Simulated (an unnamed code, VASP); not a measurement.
# Al32H (interstitial H in fcc Al, hop from a tetrahedral to the next octahedral site) in two plane-wave programs, part 2 of 2

Aim: how closely do two programs agree when they are given the same cell, functional and k mesh? Of the first pair: The structure shown is the start of the unnamed-code relaxation below; VASP solves that cell, so the two are compared at the walk's first step.

VASP 6.6.1 and the unnamed code.

So far: Starting point; the unnamed code: relaxation, PBE with D3(BJ); VASP: single point, PBE with D3(BJ), start cell, pair 1.

### Step 4. Differences

Known differences besides the potentials themselves: the cutoff is 420 eV in the unnamed code and 400 eV in VASP (PREC = Accurate, projectors in real space). Total energies have different zeros and are not compared.

Forces on 7 of the 33 atoms, those with the largest forces and the largest differences (eV/Å; atoms numbered as in POSCAR):

```
atom        unnamed x, y, z           VASP x, y, z
 Al4    0.006, 0.006, 0.032    0.006, 0.006, 0.032
 Al8  -0.810, -0.810, 0.810  -0.809, -0.809, 0.809
Al11  -0.810, 0.810, -0.810  -0.809, 0.809, -0.809
Al13  0.032, -0.006, -0.006  0.032, -0.006, -0.006
Al15  0.006, -0.006, -0.032  0.006, -0.006, -0.032
Al18  0.810, -0.810, -0.810  0.809, -0.809, -0.809
Al29    0.810, 0.810, 0.810    0.809, 0.809, 0.809
```

The forces differ by 0.4 meV/Å r.m.s., which is 0.1 % of the r.m.s. force of 0.282 eV/Å (both taken over all components).

### Step 5. The unnamed code: relaxation, PBE with D3(BJ)

This run makes the geometry at which the two programs are then compared.

The structure compared here is the end of the unnamed-code relaxation.

This is the run of step 2 again, met here at its other cell.

### Step 6. VASP: single point, PBE with D3(BJ), relaxed atoms in a fixed cell, pair 2

The same cell, functional, mesh and smearing now go to VASP, with its own data sets.

The input, INCAR:

```
SYSTEM = Al32H
PREC = Accurate
ENCUT = 400
EDIFF = 1E-06
NELM = 120
ISMEAR = 1
SIGMA = 0.1
LREAL = Auto
ALGO = Normal
GGA = PE
IVDW = 12
NBANDS = 72
LORBIT = 11
LWAVE = .FALSE.
LCHARG = .FALSE.
ISIF = 2
LASPH = .TRUE.
GGA_COMPAT = .FALSE.
KPAR = 4
```

The input, POSCAR:

```
Al32H
1.0
    7.9673144600      0.0000000000      0.0000000000
    0.0000000000      7.9673144600      0.0000000000
    0.0000000000      0.0000000000      7.9673144600
Al H
32 1
Direct
    0.0001831668      0.0001831668      0.0001831668
    0.0009206652      0.2505151189      0.2505151189
    0.2505151189      0.0009206652      0.2505151189
    0.2505151189      0.2505151189      0.0009206652
    0.9978604301      0.9978604301      0.5005040923
    0.9978604301      0.2494959077      0.7521395699
    0.2494959077      0.9978604301      0.7521395699
    0.2412013783      0.2412013783      0.5087986217
    0.9978604301      0.5005040923      0.9978604301
    0.9978604301      0.7521395699      0.2494959077
    0.2412013783      0.5087986217      0.2412013783
    0.2494959077      0.7521395699      0.9978604301
    0.0009206652      0.4994848811      0.4994848811
    0.0001831668      0.7498168332      0.7498168332
    0.2505151189      0.4994848811      0.7490793348
    0.2505151189      0.7490793348      0.4994848811
    0.5005040923      0.9978604301      0.9978604301
    0.5087986217      0.2412013783      0.2412013783
    0.7521395699      0.9978604301      0.2494959077
    0.7521395699      0.2494959077      0.9978604301
    0.4994848811      0.0009206652      0.4994848811
    0.4994848811      0.2505151189      0.7490793348
    0.7498168332      0.0001831668      0.7498168332
    0.7490793348      0.2505151189      0.4994848811
    0.4994848811      0.4994848811      0.0009206652
    0.4994848811      0.7490793348      0.2505151189
    0.7490793348      0.4994848811      0.2505151189
    0.7498168332      0.7498168332      0.0001831668
    0.5087986217      0.5087986217      0.5087986217
    0.5005040923      0.7521395699      0.7521395699
    0.7521395699      0.5005040923      0.7521395699
    0.7521395699      0.7521395699      0.5005040923
    0.3750000000      0.3750000000      0.3750000000
```

The input, KPOINTS:

```
Automatic mesh
0
Gamma
3 3 3
0 0 0
```

Potentials, in the order of the species: Al and H (PBE family, release 64).

Run with:

```bash
mpirun -np 4 vasp_std
```

Numbers of over 12 decimals in the logs are rounded to 6 here.

Output:

```text
[... set-up lines as in an earlier step ...]
 entering main loop
       N       E                     dE             d eps       ncg     rms          rms(c)
DAV:   1     0.103033777144E+03    0.10303E+03   -0.28692E+04   576   0.874E+02
DAV:   2    -0.112142702316E+03   -0.21518E+03   -0.20148E+03   688   0.132E+02
DAV:   3    -0.123666590239E+03   -0.11524E+02   -0.11089E+02   704   0.257E+01
DAV:   4    -0.123855278474E+03   -0.18869E+00   -0.18740E+00   656   0.353E+00
[...]
DAV:  13    -0.122919134269E+03   -0.13955E-04   -0.12924E-04   624   0.193E-02    0.934E-03
DAV:  14    -0.122919132033E+03    0.22360E-05   -0.21205E-06   600   0.450E-03    0.596E-03
DAV:  15    -0.122919132248E+03   -0.21519E-06   -0.51283E-06   640   0.492E-03
   1 F= -.13432859E+03 E0= -.13433105E+03  d E =0.738430E-02
```

Parts of OUTCAR (step 6):

```text
 Edisp (eV)  -11.40946

  Total       3.46885     3.46885     3.46885     0.00000     0.00000     0.00000
  in kB      10.98904    10.98904    10.98904     0.00000     0.00000     0.00000
  external pressure =       10.99 kB  Pullay stress =        0.00 kB

 POSITION                                       TOTAL-FORCE (eV/Angst)
 -----------------------------------------------------------------------------------
      0.00146      0.00146      0.00146        -0.002374     -0.002374     -0.002374
      0.00734      1.99593      1.99593        -0.003038     -0.002588     -0.002588
      1.99593      0.00734      1.99593        -0.002588     -0.003038     -0.002588
      1.99593      1.99593      0.00734        -0.002588     -0.002588     -0.003038
      7.95027      7.95027      3.98767         0.003285      0.003285      0.007257
      7.95027      1.98781      5.99253         0.003285     -0.007257     -0.003285
      1.98781      7.95027      5.99253        -0.007257      0.003285     -0.003285
      1.92173      1.92173      4.05376         0.000680      0.000680     -0.000680
      7.95027      3.98767      7.95027         0.003285      0.007257      0.003285
      7.95027      5.99253      1.98781         0.003285     -0.003285     -0.007257
      1.92173      4.05376      1.92173         0.000680     -0.000680      0.000680
      1.98781      5.99253      7.95027        -0.007257     -0.003285      0.003285
      0.00734      3.97955      3.97955        -0.003038      0.002588      0.002588
      0.00146      5.97403      5.97403        -0.002374      0.002374      0.002374
[...]
-----------------------------------------------------------------------------------
    total drift:                                0.000000      0.000000      0.000000

  FREE ENERGIE OF THE ION-ELECTRON SYSTEM (eV)
  ---------------------------------------------------
  free  energy   TOTEN  =      -134.3285914187 eV

  energy  without entropy=     -134.3359757177  energy(sigma->0) =     -134.33105285

[... 1 part as in an earlier step ...]

[... 2 further parts left out ...]
[key lines of the parts left out:]
E-fermi :   8.3042
```

The run ends at a pressure of 1.10 GPa, with forces up to 0.0086 eV/Å.

### Step 7. Side by side

The forces differ by 0.3 meV/Å r.m.s.; no other quantity is compared for this pair.

### Step 8. Summary of results

```yaml
r_m_s_force_difference_single_point_pbe_with_d3_bj_start_cell_pair_1: 0.15 % of the r.m.s. force
r_m_s_force_difference_single_point_pbe_with_d3_bj_relaxed_atoms_in_a_fixed_cell_pair_2: 0.3 meV/Å
```

**Reading.** The r.m.s. force difference is 0.15 % of the r.m.s. force (single point, PBE with D3(BJ), start cell, pair 1), within the 3 % picked in this series as the mark of a large difference. How closely two codes agree says nothing of how well the functional describes the real material.

[Lines on the potential files, build, host, timing and source positions are cut from VASP's logs without a mark.]

[Logs are printed without paths, hosts, clocks, repeated set-up lines and the standing remarks that a program may print on its own settings, such as how far it seeks lower states.]

[Hosts, paths, dates, database ids (printed as entryN), source tags and the programs' standing remarks are cut or masked in the printed files.]

[VASP runs that did not converge can be left out without a line of their own.]
